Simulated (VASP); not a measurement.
# Si (P6_3/mmc) in VASP: a series of runs, part 2 of 2

VASP 6.6.1.

## (6) Relaxation of cell and atoms, PBE

This run uses another cell than the first one, of 18.47 Å³/atom, 0.909 times its volume.

Input file INCAR:

```
SYSTEM = Si
ALGO = Normal
EDIFF = 1E-6
EDIFFG = -0.01
ENCUT = 600
GGA = PE
IBRION = 2
ISIF = 3
ISMEAR = 0
LASPH = .TRUE.
LCHARG = .FALSE.
LREAL = .FALSE.
LWAVE = .FALSE.
NELM = 100
NSW = 80
PREC = Accurate
SIGMA = 0.1
```

Input file KPOINTS:

```
k-points
0
G
  12 12 8
  0 0 0
```

Input file POSCAR:

```
Si
1.0
    4.0893232678      0.0000000000      0.0000000000
   -2.0446616339      3.5414578342      0.0000000000
    0.0000000000      0.0000000000      5.1007139645
Si
4
Direct
    0.0000000000      0.0000000000      0.2500000000
    0.0000000000      0.0000000000      0.7500000000
    0.3333333333      0.6666666667      0.2500000000
    0.6666666667      0.3333333333      0.7500000000
```

Potentials or basis: VASP PAW PBE potentials, release 64 (Si).

Started as:

```sh
$ cat potpaw_PBE.64/Si/POTCAR > POTCAR
$ mpirun -np 1 vasp_std > vasp.out
```

OUTCAR:

```text
SYSTEM = Si
   EDIFF = 1E-6
   EDIFFG = -0.01
   ENCUT = 600
   GGA = PE
   IBRION = 2
   ISIF = 3
   ISMEAR = 0
   LASPH = .TRUE.
   LREAL = .FALSE.
   NELM = 100
   NSW = 80
   PREC = Accurate

 ion  position               nearest neighbor table
   1  0.000  0.000  0.250-   3 2.36   3 2.36   3 2.36   2 2.55   2 2.55
   2  0.000  0.000  0.750-   4 2.36   4 2.36   4 2.36   1 2.55   1 2.55
   3  0.333  0.667  0.250-   1 2.36   1 2.36   1 2.36
[... 559 lines left out ...]
     12      11.0160      0.00000

 [... further k-points ...]
[... 5 lines left out ...]
  --------------------------------------------------------------------------------------
  -------------------------------------------------------------------------------------
  Total       -0.0320958     -0.0320958     -0.0198942      0.0000000      0.0000000      0.0000000
  in kB       -0.6961357     -0.6961357     -0.4314926      0.0000000      0.0000000      0.0000000
  external PRESSURE =      -0.6079213 kB  Pullay stress =       0.0000000 kB

 VOLUME and BASIS-vectors are now :
 -----------------------------------------------------------------------------
  energy-cutoff  :      600.00
  volume of cell :       73.87
      direct lattice vectors                 reciprocal lattice vectors
     4.089323268  0.000000000  0.000000000     0.244539239  0.141184795  0.000000000
    -2.044661634  3.541457834  0.000000000     0.000000000  0.282369591  0.000000000
     0.000000000  0.000000000  5.100713964     0.000000000  0.000000000  0.196050986

 POSITION                                       TOTAL-FORCE (eV/Angst)
 -----------------------------------------------------------------------------------
      0.00000      0.00000      1.27518        -0.000000     -0.000000     -0.000000
      0.00000      0.00000      3.82554         0.000000      0.000000     -0.000000
     -0.00000      2.36097      1.27518         0.000000     -0.000000     -0.000000
      2.04466      1.18049      3.82554        -0.000000      0.000000      0.000000
 -----------------------------------------------------------------------------------
    total drift:                                0.000000     -0.000000     -0.000000

  FREE ENERGIE OF THE ION-ELECTRON SYSTEM (eV)
  ---------------------------------------------------
  free  energy   TOTEN  =       -19.5152944317 eV

  energy  without entropy=      -19.5056244252  energy(sigma->0) =      -19.51045943

 reached required accuracy - stopping structural energy minimisation
```

OSZICAR:

```text
N       E                     dE             d eps       ncg     rms          rms(c)
DAV:   1     0.313782699109E+02    0.31378E+02   -0.66793E+03  2280   0.123E+03
DAV:   2    -0.174042859646E+02   -0.48783E+02   -0.45024E+02  2904   0.144E+02
DAV:   3    -0.197603765515E+02   -0.23561E+01   -0.22271E+01  3064   0.295E+01
DAV:   4    -0.198002062734E+02   -0.39830E-01   -0.39690E-01  2716   0.438E+00
DAV:   5    -0.198010626060E+02   -0.85633E-03   -0.85605E-03  3024   0.577E-01    0.607E+00
DAV:   6    -0.195898217417E+02    0.21124E+00   -0.19136E-01  2560   0.239E+00    0.354E+00
DAV:   7    -0.195178762643E+02    0.71945E-01   -0.13806E-01  2756   0.214E+00    0.468E-01
DAV:   8    -0.195152857567E+02    0.25905E-02   -0.16632E-02  2596   0.826E-01    0.147E-01
DAV:   9    -0.195153000833E+02   -0.14327E-04   -0.79105E-04  2836   0.203E-01    0.865E-02
DAV:  10    -0.195152936236E+02    0.64597E-05   -0.34769E-05  2768   0.397E-02    0.469E-02
DAV:  11    -0.195152946076E+02   -0.98398E-06   -0.17164E-05  2688   0.241E-02    0.124E-02
DAV:  12    -0.195152944317E+02    0.17593E-06   -0.27947E-06  2044   0.106E-02
   1 F= -.19515294E+02 E0= -.19510459E+02  d E =-.195153E+02
```

CONTCAR:

```text
Si
   1.00000000000000
     4.0893232678000002    0.0000000000000000    0.0000000000000000
    -2.0446616339000001    3.5414578342000000    0.0000000000000000
     0.0000000000000000    0.0000000000000000    5.1007139644999997
  Si
     4
Direct
     0.0000000000000000    0.0000000000000000    0.2500000000000000
     0.0000000000000000    0.0000000000000000    0.7500000000000000
     0.3333333332999970    0.6666666667000030    0.2500000000000000
     0.6666666667000030    0.3333333332999970    0.7500000000000000

  0.00000000E+00  0.00000000E+00  0.00000000E+00
  0.00000000E+00  0.00000000E+00  0.00000000E+00
  0.00000000E+00  0.00000000E+00  0.00000000E+00
  0.00000000E+00  0.00000000E+00  0.00000000E+00
```

Run time: 2.5 min. Hardware: 1 thread of AMD EPYC 7R13, shared host; peak memory 0.22 GiB.

Results:

| Item | Value |
| --- | --- |
| Free energy | -19.5153 eV |
| Pressure after relaxing | -0.1 GPa |
| Band gap on the k mesh | zero (band 8 reaches 8.25 eV, above the bottom of band 9 at 5.90 eV) |

Final structure:
```
CELL_PARAMETERS angstrom
4.08932 0.00000 0.00000
-2.04466 3.54146 0.00000
0.00000 0.00000 5.10071
ATOMIC_POSITIONS crystal
Si 0.00000 0.00000 0.25000
Si 0.00000 0.00000 0.75000
Si 0.33333 0.66667 0.25000
Si 0.66667 0.33333 0.75000
```

Caveat: the relaxation stopped at its first step, so nothing moved.

## (7) Relaxation of cell and atoms, PBE

Input file INCAR:

```
PREC = Accurate ; ENCUT = 600
EDIFF = 1E-6 ; ISMEAR = 0
SIGMA = 0.1 ; LREAL = False
LASPH = True ; NELM = 80
ALGO = Normal ; ISIF = 3
LWAVE = False ; LCHARG = False
GGA = PE ; IBRION = 2
NSW = 80 ; EDIFFG = -0.01
```

Input file KPOINTS:

```
Automatic mesh
0
Gamma
  12 12 8
```

Input file POSCAR:

```
Si
1.0
    3.9493894222      0.0000000000      0.0000000000
   -1.9746947111      3.4202715691      0.0000000000
    0.0000000000      0.0000000000      6.0161568835
Si
4
Direct
    0.0000000000      0.0000000000      0.2500000000
    0.0000000000      0.0000000000      0.7500000000
    0.3333333333      0.6666666667      0.2500000000
    0.6666666667      0.3333333333      0.7500000000
```

Potentials or basis: VASP PAW PBE potentials, release 64 (Si).

Started as:

```sh
$ cat potpaw_PBE.64/Si/POTCAR > POTCAR
$ mpirun -np 1 vasp_std > vasp.out
```

OUTCAR:

```text
PREC = Accurate
   ENCUT = 600
   EDIFF = 1E-6
   ISMEAR = 0
   LREAL = False
   LASPH = True
   NELM = 80
   ISIF = 3
   GGA = PE
   IBRION = 2
   NSW = 80
   EDIFFG = -0.01

 ion  position               nearest neighbor table
   1  0.000  0.000  0.250-   3 2.28   3 2.28   3 2.28   2 3.01   2 3.01
   2  0.000  0.000  0.750-   4 2.28   4 2.28   4 2.28   1 3.01   1 3.01
   3  0.333  0.667  0.250-   1 2.28   1 2.28   1 2.28
   4  0.667  0.333  0.750-   2 2.28   2 2.28   2 2.28

  LATTYP: Found a hexagonal cell.
 ALAT       =     3.9493894222
 C/A-ratio  =     1.5233131607

  Lattice vectors:

 A1 = (   3.9493894222,   0.0000000000,   0.0000000000)
 A2 = (  -1.9746947111,   3.4202715691,   0.0000000000)
 A3 = (   0.0000000000,   0.0000000000,   6.0161568835)

Analysis of symmetry for initial positions (statically):
=====================================================================
 Subroutine PRICEL returns:
 Original cell was already a primitive cell.

 Routine SETGRP: Setting up the symmetry group for a
 hexagonal supercell.

 Subroutine GETGRP returns: Found 24 space group operations
 (whereof 12 operations were pure point group operations)
 out of a pool of 24 trial point group operations.

The static configuration has the point symmetry D_3d.
 The point group associated with its full space group is D_6h.

Analysis of symmetry for dynamics (positions and initial velocities):
[... 291 lines left out ...]
      5       4.3244      2.00000
      6       5.3660      2.00000
      7       5.6120      2.00000
      8       5.6120      2.00000
      9       8.2622      0.00000
     10       9.3859      0.00000
     11       9.3859      0.00000
     12       9.8778      0.00000
[... 333 lines left out ...]
      1      -4.4151      2.00000
      2      -1.3171      2.00000
      3      -0.0753      2.00000
      4       2.0545      2.00000
      5       3.0082      2.00000
      6       3.0188      2.00000
      7       5.6182      2.00000
      8       5.8676      2.00000
      9       7.2764      0.17906
     10       8.5025      0.00000
     11      10.4540      0.00000
     12      11.3685      0.00000

 [... further k-points ...]

[... ionic steps 4 to 16 ...]

--------------------------------------- Ionic step       17  -------------------------------------------

 number of electron      16.0000000 magnetization

------------------------ aborting loop because EDIFF is reached ----------------------------------------
[... 71 lines left out ...]
--------------------------------------- Ionic step       19  -------------------------------------------

 number of electron      16.0000000 magnetization

 Free energy of the ion-electron system (eV)
  ---------------------------------------------------
  ext. energy  EPLUGINS =         0.00000000
  ---------------------------------------------------
  free energy    TOTEN  =       -19.51535483 eV

  energy without entropy =      -19.50565164  energy(sigma->0) =      -19.51050323

 E-fermi :   7.0392     XC(G=0):  -9.9812

 val. band max:        7.0391452476   @ k =   0.2500   0.2500   0.2500
 cond. band min:       7.0396509960   @ k =   0.3333   0.0833   0.1250
 fundamental gap:      0.0005057484
 Fermi energy:         7.0392086727

 k-point     1 :       0.0000    0.0000    0.0000
  band No.  band energies     occupation
      1      -5.7024      2.00000
      2      -1.6521      2.00000
      3       1.0760      2.00000
      4       4.1816      2.00000
      5       4.1816      2.00000
      6       5.0386      2.00000
      7       5.4875      2.00000
      8       5.4875      2.00000
      9       7.9598      0.00000
     10       9.2680      0.00000
     11       9.2680      0.00000
     12       9.6140      0.00000
[... 376 lines left out ...]
  FREE ENERGIE OF THE ION-ELECTRON SYSTEM (eV)
  ---------------------------------------------------
  free  energy   TOTEN  =       -19.5153548311 eV

  energy  without entropy=      -19.5056516354  energy(sigma->0) =      -19.51050323

 reached required accuracy - stopping structural energy minimisation
```

Run time: 25 min. Hardware: 1 thread of AMD EPYC 7R13, shared host; peak memory 0.24 GiB.

Results:

- Free energy: -19.5154 eV
- Relaxed volume: 18.44 Å³/atom
- Relaxed cell: a = 4.087 Å, b = 4.087 Å, c = 5.100 Å, α = 90.00°, β = 90.00°, γ = 120.00°
- Space group after relaxing (to 0.05 Å): P6_3/mmc (No. 194)
- Energy gained by relaxing: 59.9 meV/atom
- Ionic steps: 19
- Pressure after relaxing: 0.1 GPa
- Band gap on the k mesh: zero (band 8 reaches 8.26 eV, above the bottom of band 9 at 5.91 eV)

The path:
| step | energy change (eV) | largest force (eV/Å) | pressure (GPa) | volume (Å³) |
| --- | --- | --- | --- | --- |
| 1 | 0.0000 | 0.0000 | -0.06 | 81.27 |
| 2 | -0.0330 | 0.0000 | -1.34 | 81.15 |
| 3 | -0.0872 | 0.0000 | -3.55 | 80.74 |
| 4 | -0.1303 | 0.0000 | -5.34 | 79.27 |
| 5 | -0.1071 | 0.0000 | -4.28 | 80.42 |
| 6 | -0.1373 | 0.0000 | -4.98 | 79.90 |
| 7 | -0.1480 | 0.0000 | -4.86 | 79.55 |
| 8 | -0.1720 | 0.0000 | -4.44 | 78.47 |
| 9 | -0.1686 | 0.0000 | -3.24 | 76.26 |
| 10 | -0.1806 | 0.0000 | -4.02 | 77.56 |
| 11 | -0.1949 | 0.0000 | -3.56 | 77.08 |
| 12 | -0.2263 | 0.0000 | -2.07 | 75.66 |
| 13 | -0.2317 | 0.0000 | 1.47 | 72.85 |
| 14 | -0.2393 | 0.0000 | -0.18 | 74.08 |
| 15 | -0.2394 | 0.0000 | -0.10 | 74.01 |
| 16 | -0.2394 | 0.0000 | -0.08 | 73.99 |
| 17 | -0.2397 | 0.0000 | -0.03 | 73.90 |
| 18 | -0.2398 | 0.0000 | 0.09 | 73.73 |
| 19 | -0.2398 | 0.0000 | 0.05 | 73.78 |

Final structure:
```
CELL_PARAMETERS angstrom
4.08707 0.00000 0.00000
-2.04354 3.53951 0.00000
0.00000 0.00000 5.10007
ATOMIC_POSITIONS crystal
Si 0.00000 0.00000 0.25000
Si 0.00000 0.00000 0.75000
Si 0.33333 0.66667 0.25000
Si 0.66667 0.33333 0.75000
```

Levels at points of the mesh, in eV from the Fermi level:
| k point | band 5 | band 6 | band 7 | band 8 | band 9 | band 10 | band 11 | band 12 |
| --- | --- | --- | --- | --- | --- | --- | --- | --- |
| (0.00, 0.00, 0.00) | -2.86 | -2.00 | -1.55 | -1.55 | 0.92 | 2.23 | 2.23 | 2.57 |
| (0.50, 0.00, 0.00) | -4.47 | -4.24 | -2.02 | -1.41 | -1.13 | 1.91 | 2.36 | 3.69 |
| (0.00, 0.00, 0.50) | -2.08 | -2.08 | -1.82 | -1.82 | 0.13 | 0.13 | 1.71 | 1.71 |
| (0.50, 0.00, 0.50) | -3.35 | -3.35 | -1.48 | -1.48 | 0.96 | 0.96 | 3.56 | 3.56 |

## (8) Summary

| task | cell | k mesh | cutoff (eV) | gap on the mesh (eV) | pressure (GPa) | relaxed volume (Å³/atom) |
| --- | --- | --- | --- | --- | --- | --- |
| single point | a = 3.949, b = 3.949, c = 6.016 Å, angles 90.0, 90.0, 120.0°, 4 atoms | 6 × 6 × 2 | 520 | none | -0.1 | - |
| single point | a = 3.129, b = 3.129, c = 10.740 Å, angles 90.0, 90.0, 120.0°, 4 atoms | 6 × 6 × 2 | 520 | none | 94.3 | - |
| relaxation of cell and atoms | relaxed from a = 3.129, b = 3.129, c = 10.740 Å, angles 90.0, 90.0, 120.0°, 4 atoms | 6 × 6 × 2 | 600 | none | -0.2 | 35.46 |
| single point | a = 4.089, b = 4.089, c = 5.101 Å, angles 90.0, 90.0, 120.0°, 4 atoms | 12 × 12 × 8 | 520 | none | -0.1 | - |
| relaxation of cell and atoms | relaxed from a = 4.089, b = 4.089, c = 5.101 Å, angles 90.0, 90.0, 120.0°, 4 atoms | 12 × 12 × 8 | 600 | none | -0.1 | - |
| relaxation of cell and atoms | relaxed from a = 3.949, b = 3.949, c = 6.016 Å, angles 90.0, 90.0, 120.0°, 4 atoms | 12 × 12 × 8 | 600 | none | 0.1 | 18.44 |

Alike in all rows: level PBE; potentials or basis VASP PAW PBE potentials, release 64 (Si); no spin polarisation; smearing gaussian 0.1 eV.

Caveats: some runs use coarse meshes; the volume moved by over 15 % at a fixed basis, so the end points are rough (some runs); the relaxation stopped at a loose force limit of 0.05 eV/Å, so its end isn't a converged minimum (some runs); the relaxation stopped at its first step, so nothing moved (some runs).

Total energies depend on the potentials used, so only differences within one code and one set of settings carry meaning.
